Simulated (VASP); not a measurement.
# MnPbO3 (Pm-3m) in VASP: a series of runs, part 2 of 2

VASP 6.6.1.

### 3 Single point, PBEsol+U, collinear spin, ferromagnetic start

File INCAR:

```
ALGO = Normal
EDIFF = 1E-6
ENCUT = 520
GGA = PS
ISIF = 2
ISMEAR = -1
ISPIN = 2
LASPH = T
LCHARG = F
LDAU = T
LDAUJ = 0 0 0
LDAUL = 2 -1 -1
LDAUPRINT = 1
LDAUTYPE = 2
LDAUU = 4 0 0
LMAXMIX = 4
LORBIT = 11
LREAL = F
LWAVE = F
MAGMOM = 4 0 0 0 0
NBANDS = 34
NELM = 150
PREC = Accurate
SIGMA = 0.1
```

File KPOINTS:

```
k-points
0
Gamma
  7 7 7
```

File POSCAR:

```
MnPbO3
1.0
    3.9146330000      0.0000000000      0.0000000000
    0.0000000000      3.9146330000      0.0000000000
    0.0000000000      0.0000000000      3.9146330000
Mn Pb O
1 1 3
Direct
    0.5000000000      0.5000000000      0.5000000000
    0.0000000000      0.0000000000      0.0000000000
    0.0000000000      0.5000000000      0.5000000000
    0.5000000000      0.0000000000      0.5000000000
    0.5000000000      0.5000000000      0.0000000000
```

Potentials or basis: VASP PAW PBE potentials, release 64 (Mn_pv, Pb_d, O).

Started as:

```
> cat potpaw_PBE.64/Mn_pv/POTCAR potpaw_PBE.64/Pb_d/POTCAR potpaw_PBE.64/O/POTCAR > POTCAR
> mpirun -np 1 vasp_std > vasp.out
```

OUTCAR:

```text
EDIFF = 1E-6
   ENCUT = 520
   GGA = PS
   ISIF = 2
   ISMEAR = -1
   ISPIN = 2
   LASPH = T
   LORBIT = 11
   LREAL = F
   NELM = 150
   PREC = Accurate

 ion  position               nearest neighbor table
   1  0.500  0.500  0.500-   3 1.96   4 1.96   5 1.96   5 1.96   4 1.96   3 1.96   2 3.39   2 3.39
                             2 3.39   2 3.39   2 3.39   2 3.39   2 3.39   2 3.39
   2  0.000  0.000  0.000-   3 2.77   4 2.77   5 2.77   3 2.77   4 2.77   3 2.77   5 2.77   3 2.77
                             4 2.77   5 2.77   4 2.77   5 2.77   1 3.39   1 3.39   1 3.39   1 3.39
   3  0.000  0.500  0.500-   1 1.96   1 1.96   2 2.77   2 2.77   2 2.77   2 2.77
   4  0.500  0.000  0.500-   1 1.96   1 1.96   2 2.77   2 2.77   2 2.77   2 2.77
   5  0.500  0.500  0.000-   1 1.96   1 1.96   2 2.77   2 2.77   2 2.77   2 2.77

  LATTYP: Found a simple cubic cell.
 ALAT       =     3.9146330000

  Lattice vectors:

 A1 = (   3.9146330000,   0.0000000000,   0.0000000000)
 A2 = (   0.0000000000,   3.9146330000,   0.0000000000)
 A3 = (   0.0000000000,   0.0000000000,   3.9146330000)

Analysis of symmetry for initial positions (statically):
=====================================================================
 Subroutine PRICEL returns:
 Original cell was already a primitive cell.

 Routine SETGRP: Setting up the symmetry group for a
 simple cubic supercell.

 Subroutine GETGRP returns: Found 48 space group operations
 (whereof 48 operations were pure point group operations)
 out of a pool of 48 trial point group operations.

The static configuration has the point symmetry O_h .

Analysis of symmetry for dynamics (positions and initial velocities):
=====================================================================
 Subroutine PRICEL returns:
 Original cell was already a primitive cell.

 Routine SETGRP: Setting up the symmetry group for a
 simple cubic supercell.

 Subroutine GETGRP returns: Found 48 space group operations
 (whereof 48 operations were pure point group operations)
 out of a pool of 48 trial point group operations.

The dynamic configuration has the point symmetry O_h .

Analysis of structural, dynamic, and magnetic symmetry:
=====================================================================
 Subroutine PRICEL returns:
 Original cell was already a primitive cell.

 Routine SETGRP: Setting up the symmetry group for a
 simple cubic supercell.

 Subroutine GETGRP returns: Found 48 space group operations
 (whereof 48 operations were pure point group operations)
 out of a pool of 48 trial point group operations.

The overall configuration has the point symmetry O_h .

 Subroutine INISYM returns: Found 48 space group operations
 (whereof 48 operations are pure point group operations),
 and found     1 'primitive' translations

----------------------------------------------------------------------------------------

                                     Primitive cell

[... 150 lines left out ...]
 -0.0000 -0.0000  0.0000  0.0814  0.0000
 -0.0000 -0.0000  0.0000  0.0000  0.2305

 occupancies and eigenvectors

  o =  0.0814  v =  0.0000  0.0000  0.0000  0.0000  0.0000  0.9999 -0.0116 -0.0000  0.0011  0.0000      0.0000  0.0000  0.0000  0.0000  0.0000  0.0000  0.0000  0.0000  0.0000  0.0000
  o =  0.0814  v =  0.0000  0.0000  0.0000  0.0000  0.0000 -0.0116 -0.9999 -0.0000  0.0037 -0.0000      0.0000  0.0000  0.0000  0.0000  0.0000  0.0000  0.0000  0.0000  0.0000  0.0000
  o =  0.0814  v =  0.0000  0.0000  0.0000  0.0000  0.0000 -0.0010  0.0037  0.0000  1.0000 -0.0000      0.0000  0.0000  0.0000  0.0000  0.0000  0.0000  0.0000  0.0000  0.0000  0.0000
  o =  0.2305  v =  0.0000  0.0000  0.0000  0.0000  0.0000 -0.0000  0.0000 -0.9944  0.0000  0.1052      0.0000  0.0000  0.0000  0.0000  0.0000  0.0000  0.0000  0.0000  0.0000  0.0000
  o =  0.2305  v =  0.0000  0.0000  0.0000  0.0000  0.0000  0.0000  0.0000 -0.1052  0.0000 -0.9944      0.0000  0.0000  0.0000  0.0000  0.0000  0.0000  0.0000  0.0000  0.0000  0.0000
  o =  0.6423  v =  0.0000 -0.0000 -0.7376  0.0000 -0.6753  0.0000  0.0000  0.0000  0.0000  0.0000      0.0000  0.0000  0.0000  0.0000  0.0000  0.0000  0.0000  0.0000  0.0000  0.0000
  o =  0.6423  v =  0.0000 -0.0000 -0.6753  0.0000  0.7376  0.0000  0.0000  0.0000  0.0000  0.0000      0.0000  0.0000  0.0000  0.0000  0.0000  0.0000  0.0000  0.0000  0.0000  0.0000
  o =  0.9537  v =  0.0000 -0.0005  0.0000 -1.0000  0.0000  0.0000  0.0000  0.0000  0.0000  0.0000      0.0000  0.0000  0.0000  0.0000  0.0000  0.0000  0.0000  0.0000  0.0000  0.0000
  o =  0.9537  v =  0.0000  1.0000 -0.0000 -0.0005  0.0000  0.0000  0.0000  0.0000  0.0000  0.0000      0.0000  0.0000  0.0000  0.0000  0.0000  0.0000  0.0000  0.0000  0.0000  0.0000
  o =  0.9537  v =  1.0000  0.0000  0.0000  0.0000  0.0000  0.0000  0.0000  0.0000  0.0000  0.0000      0.0000  0.0000  0.0000  0.0000  0.0000  0.0000  0.0000  0.0000  0.0000  0.0000

 number of electron      44.9999969 magnetization       3.0400511

 Free energy of the ion-electron system (eV)
  ---------------------------------------------------
  ext. energy  EPLUGINS =         0.00000000
  ---------------------------------------------------
  free energy    TOTEN  =       -33.65887642 eV

  energy without entropy =      -33.60009485  energy(sigma->0) =      -33.62948563

 E-fermi :   5.7682     XC(G=0): -11.9392

 val. band max:        5.7569226609   @ k =   0.2857   0.2857   0.1429
 cond. band min:       5.8754047006   @ k =   0.4286   0.1429   0.1429
 fundamental gap:      0.1184820397
 Fermi energy:         5.7682259473

 spin component 1

 k-point     1 :       0.0000    0.0000    0.0000
  band No.  band energies     occupation
      1     -44.4533      1.00000
      2     -44.4533      1.00000
      3     -44.4533      1.00000
      4     -12.3802      1.00000
      5     -10.9139      1.00000
      6     -10.9139      1.00000
[... 729 lines left out ...]
     33      20.4632      0.00000
     34      23.2711      0.00000
 Fermi energy:         5.7682259473

 spin component 2

 k-point     1 :       0.0000    0.0000    0.0000
  band No.  band energies     occupation
      1     -40.6542      1.00000
      2     -40.6542      1.00000
      3     -40.6542      1.00000
      4     -12.5281      1.00000
      5     -10.9944      1.00000
      6     -10.9944      1.00000
[... 729 lines left out ...]
     33      20.7106      0.00000
     34      23.4071      0.00000

------------------------ aborting loop because EDIFF is reached ----------------------------------------

  FORCE on cell =-STRESS in cart. coord.  units (eV):
  Direction    XX          YY          ZZ          XY          YZ          ZX
  --------------------------------------------------------------------------------------
  -------------------------------------------------------------------------------------
  Total       -2.4909721     -2.4909721     -2.4909721     -0.0000000      0.0000000     -0.0000000
  in kB      -66.5282796    -66.5282796    -66.5282796     -0.0000000      0.0000000     -0.0000000
  external PRESSURE =     -66.5282796 kB  Pullay stress =       0.0000000 kB

 VOLUME and BASIS-vectors are now :
 -----------------------------------------------------------------------------
  energy-cutoff  :      520.00
  volume of cell :       59.99
      direct lattice vectors                 reciprocal lattice vectors
     3.914633000  0.000000000  0.000000000     0.255451788  0.000000000  0.000000000
     0.000000000  3.914633000  0.000000000     0.000000000  0.255451788  0.000000000
     0.000000000  0.000000000  3.914633000     0.000000000  0.000000000  0.255451788

 POSITION                                       TOTAL-FORCE (eV/Angst)
 -----------------------------------------------------------------------------------
      1.95732      1.95732      1.95732         0.000000      0.000000      0.000000
      0.00000      0.00000      0.00000         0.000000      0.000000      0.000000
      0.00000      1.95732      1.95732         0.000000      0.000000      0.000000
      1.95732      0.00000      1.95732         0.000000      0.000000      0.000000
      1.95732      1.95732      0.00000         0.000000      0.000000      0.000000
 -----------------------------------------------------------------------------------
    total drift:                                0.000000      0.000000     -0.000000

  FREE ENERGIE OF THE ION-ELECTRON SYSTEM (eV)
  ---------------------------------------------------
  free  energy   TOTEN  =       -33.6588764235 eV

  energy  without entropy=      -33.6000948451  energy(sigma->0) =      -33.62948563

 total charge

# of ion       s       p       d       tot
------------------------------------------
    1        0.311   6.372   4.822  11.504
    2        1.471   0.371   9.864  11.706
    3        1.570   3.375   0.000   4.945
    4        1.570   3.375   0.000   4.945
    5        1.570   3.375   0.000   4.945
--------------------------------------------------
tot          6.492  16.867  14.686  38.044

 magnetization (x)

# of ion       s       p       d       tot
------------------------------------------
    1        0.016   0.014   3.437   3.467
    2       -0.058   0.018  -0.000  -0.040
    3        0.002  -0.148   0.000  -0.146
    4        0.002  -0.148   0.000  -0.146
    5        0.002  -0.148   0.000  -0.146
--------------------------------------------------
tot         -0.036  -0.413   3.437   2.988
```

Run time: 57 s. Hardware: 1 thread of AMD EPYC 9R45 (Zen 5), shared host; peak memory 0.19 GiB.

What came out:

```yaml
Free_energy: -33.6589 eV
Pressure: -6.7 GPa
Net_moment: 3.04 μB per cell
Site_moments: Mn +3.47; Pb -0.04; O -0.15 μB
Valence_electrons_inside_the_program's_atomic_spheres: Mn 11.50; Pb 11.71; O 4.95
```

Levels at points of the mesh, in eV from the Fermi level:
Spin up:
```
           k point  band 20  band 21  band 22  band 23  band 24  band 25  band 26  band 27  band 28  band 29
(0.00, 0.00, 0.00)    -1.47    -1.33    -1.33    -1.33    -1.02    -1.02    -1.02     7.86     7.86     7.86
```
Spin down:
| k point | band 17 | band 18 | band 19 | band 20 | band 21 | band 22 | band 23 | band 24 | band 25 | band 26 |
| --- | --- | --- | --- | --- | --- | --- | --- | --- | --- | --- |
| (0.00, 0.00, 0.00) | -1.46 | -1.46 | -1.31 | -1.31 | -1.31 | 2.55 | 2.55 | 2.55 | 3.01 | 3.01 |

Eigenvalues of the final occupation matrices:
| site | spin | trace | eigenvalues |
| --- | --- | --- | --- |
| site 1 d | 1 | 4.15 | 0.64 0.64 0.95 0.95 0.95 |
| site 1 d | 2 | 0.71 | 0.08 0.08 0.08 0.23 0.23 |

Caveat: the cell stands under tension; the PAW data sets were made with another functional, which shifts forces and pressure a little; spin-orbit coupling is left out, which moves the levels of the heavy elements; a cell with one magnetic atom can't hold antiferromagnetic order, which such compounds often take. The state reached can hang on the start; a lower one may exist.

### 4 Single point, PBEsol+U, collinear spin, ferromagnetic start

Changes to INCAR since step 3:

```diff
@@ -1,3 +1,3 @@
 ALGO = Normal
-EDIFF = 1E-6
+EDIFF = 1E-7
 ENCUT = 520
@@ -14,3 +14,3 @@
 LDAUTYPE = 2
-LDAUU = 4 0 0
+LDAUU = 6 0 0
 LMAXMIX = 4
```

KPOINTS is that of step 3.

POSCAR is that of step 3.

Started as:

```
> cat potpaw_PBE.64/Mn_pv/POTCAR potpaw_PBE.64/Pb_d/POTCAR potpaw_PBE.64/O/POTCAR > POTCAR
> mpirun -np 1 vasp_std > vasp.out
```

Wall time 61 s (1 thread of AMD EPYC 9R45 (Zen 5), shared host); peak memory 0.2 GiB.

Results (log left out):

* Free energy: -32.5616 eV
* Pressure: -3.6 GPa
* Net moment: 3.04 μB per cell
* Site moments: Mn +3.72; Pb -0.04; O -0.22 μB
* Valence electrons inside the program's atomic spheres: Mn 11.51; Pb 11.70; O 4.95

Levels at points of the mesh, in eV from the Fermi level:
Spin up:
| k point | band 21 | band 22 | band 23 | band 24 | band 25 | band 26 | band 27 | band 28 |
| --- | --- | --- | --- | --- | --- | --- | --- | --- |
| (0.00, 0.00, 0.00) | -1.23 | -1.23 | -1.23 | -0.91 | -0.91 | -0.91 | 7.92 | 7.92 |
Spin down:
```csv
k point,band 18,band 19,band 20,band 21,band 22,band 23,band 24,band 25
"(0.00, 0.00, 0.00)",-1.47,-1.33,-1.33,-1.33,3.64,3.64,3.64,4.03
```

Eigenvalues of the final occupation matrices:
| site | spin | trace | eigenvalues |
| --- | --- | --- | --- |
| site 1 d | 1 | 4.27 | 0.69 0.69 0.96 0.96 0.96 |
| site 1 d | 2 | 0.58 | 0.06 0.06 0.06 0.20 0.20 |

Caveat: the cell stands under tension; the PAW data sets were made with another functional, which shifts forces and pressure a little; spin-orbit coupling is left out, which moves the levels of the heavy elements; a cell with one magnetic atom can't hold antiferromagnetic order, which such compounds often take. The state reached can hang on the start; a lower one may exist.

### 5 Single point, PBEsol+U, collinear spin, ferromagnetic start

File INCAR:

```
SYSTEM = MnPbO3
ALGO     = Normal         ! electronic algorithm
EDIFF    = 1E-7           ! SCF threshold, eV
ENCUT    = 520            ! plane-wave cutoff, eV
GGA      = PS             ! functional
ISIF     = 2              ! what is computed and relaxed
ISMEAR   = -1             ! smearing method
ISPIN    = 2              ! spin polarisation
LASPH    = .TRUE.         ! aspherical terms in the spheres
LCHARG   = .FALSE.        ! write CHGCAR
LDAU     = .TRUE.         ! DFT+U
LDAUJ    = 0 0 0        
LDAUL    = 2 -1 -1        ! shell
LDAUPRINT= 1            
LDAUTYPE = 2            
LDAUU    = 8 0 0          ! U, eV
LMAXMIX  = 4              ! l up to which the mixer works
LORBIT   = 11             ! projections on sites
LREAL    = .FALSE.        ! projectors in reciprocal space
LWAVE    = .FALSE.        ! write WAVECAR
MAGMOM   = 4 0 0 0 0      ! initial moments
NBANDS   = 34             ! bands
NELM     = 150            ! most SCF steps
PREC     = Accurate       ! precision mode
SIGMA    = 0.1            ! smearing width, eV
```

File KPOINTS:

```
k-points
0
G
  7 7 7
  0 0 0
```

POSCAR is that of step 4.

Started as:

```
> cat potpaw_PBE.64/Mn_pv/POTCAR potpaw_PBE.64/Pb_d/POTCAR potpaw_PBE.64/O/POTCAR > POTCAR
> mpirun -np 1 vasp_std > vasp.out
```

It took 61 s on 1 thread of AMD EPYC 9R45 (Zen 5), shared host; peak memory 0.2 GiB.

Results (log left out):

```yaml
Free_energy: -31.6042 eV
Pressure: -0.3 GPa
Band_gap_on_the_k_mesh: zero (filled and empty bands overlap)
Net_moment: 3.04 μB per cell
Site_moments: Mn +3.94; Pb -0.05; O -0.28 μB
Valence_electrons_inside_the_program's_atomic_spheres: Mn 11.52; Pb 11.70; O 4.95
```

Levels at points of the mesh, in eV from the Fermi level:
Spin up:
```tsv
k point	band 21	band 22	band 23	band 24	band 25	band 26	band 27	band 28
(0.00, 0.00, 0.00)	-1.16	-1.16	-1.16	-0.81	-0.81	-0.81	7.95	7.95
```
Spin down:
```
           k point  band 18  band 19  band 20  band 21  band 22  band 23  band 24  band 25
(0.00, 0.00, 0.00)    -1.50    -1.35    -1.35    -1.35     4.79     4.79     4.79     5.23
```

Eigenvalues of the final occupation matrices:
| site | spin | trace | eigenvalues |
| --- | --- | --- | --- |
| site 1 d | 1 | 4.39 | 0.74 0.74 0.97 0.97 0.97 |
| site 1 d | 2 | 0.48 | 0.05 0.05 0.05 0.17 0.17 |

Caveat: the PAW data sets were made with another functional, which shifts forces and pressure a little; spin-orbit coupling is left out, which moves the levels of the heavy elements; a cell with one magnetic atom can't hold antiferromagnetic order, which such compounds often take. The state reached can hang on the start; a lower one may exist.

### 6 The runs side by side

| U | gap on the mesh (eV) | pressure (GPa) | moment (μB) |
| --- | --- | --- | --- |
| Mn d U = 2.0 eV | none | -9.4 | 3.02 |
| Mn d U = 4.0 eV | none | -6.7 | 3.04 |
| Mn d U = 6.0 eV | none | -3.6 | 3.04 |
| Mn d U = 8.0 eV | none | -0.3 | 3.04 |

Alike in all rows: task single point; level PBEsol+U; potentials or basis VASP PAW PBE potentials, release 64 (Mn_pv, Pb_d, O); spin collinear, ferromagnetic start; cell as given; k mesh 7 × 7 × 7; cutoff (eV) 520; smearing fermi-dirac 0.1 eV.

Caveats: the PAW data sets were made with another functional, which shifts forces and pressure a little; spin-orbit coupling is left out, which moves the levels of the heavy elements; a cell with one magnetic atom can't hold antiferromagnetic order, which such compounds often take; the cell stands under tension (at least some runs).

Total energies depend on the potentials used, so only differences within one code and one set of settings carry meaning.
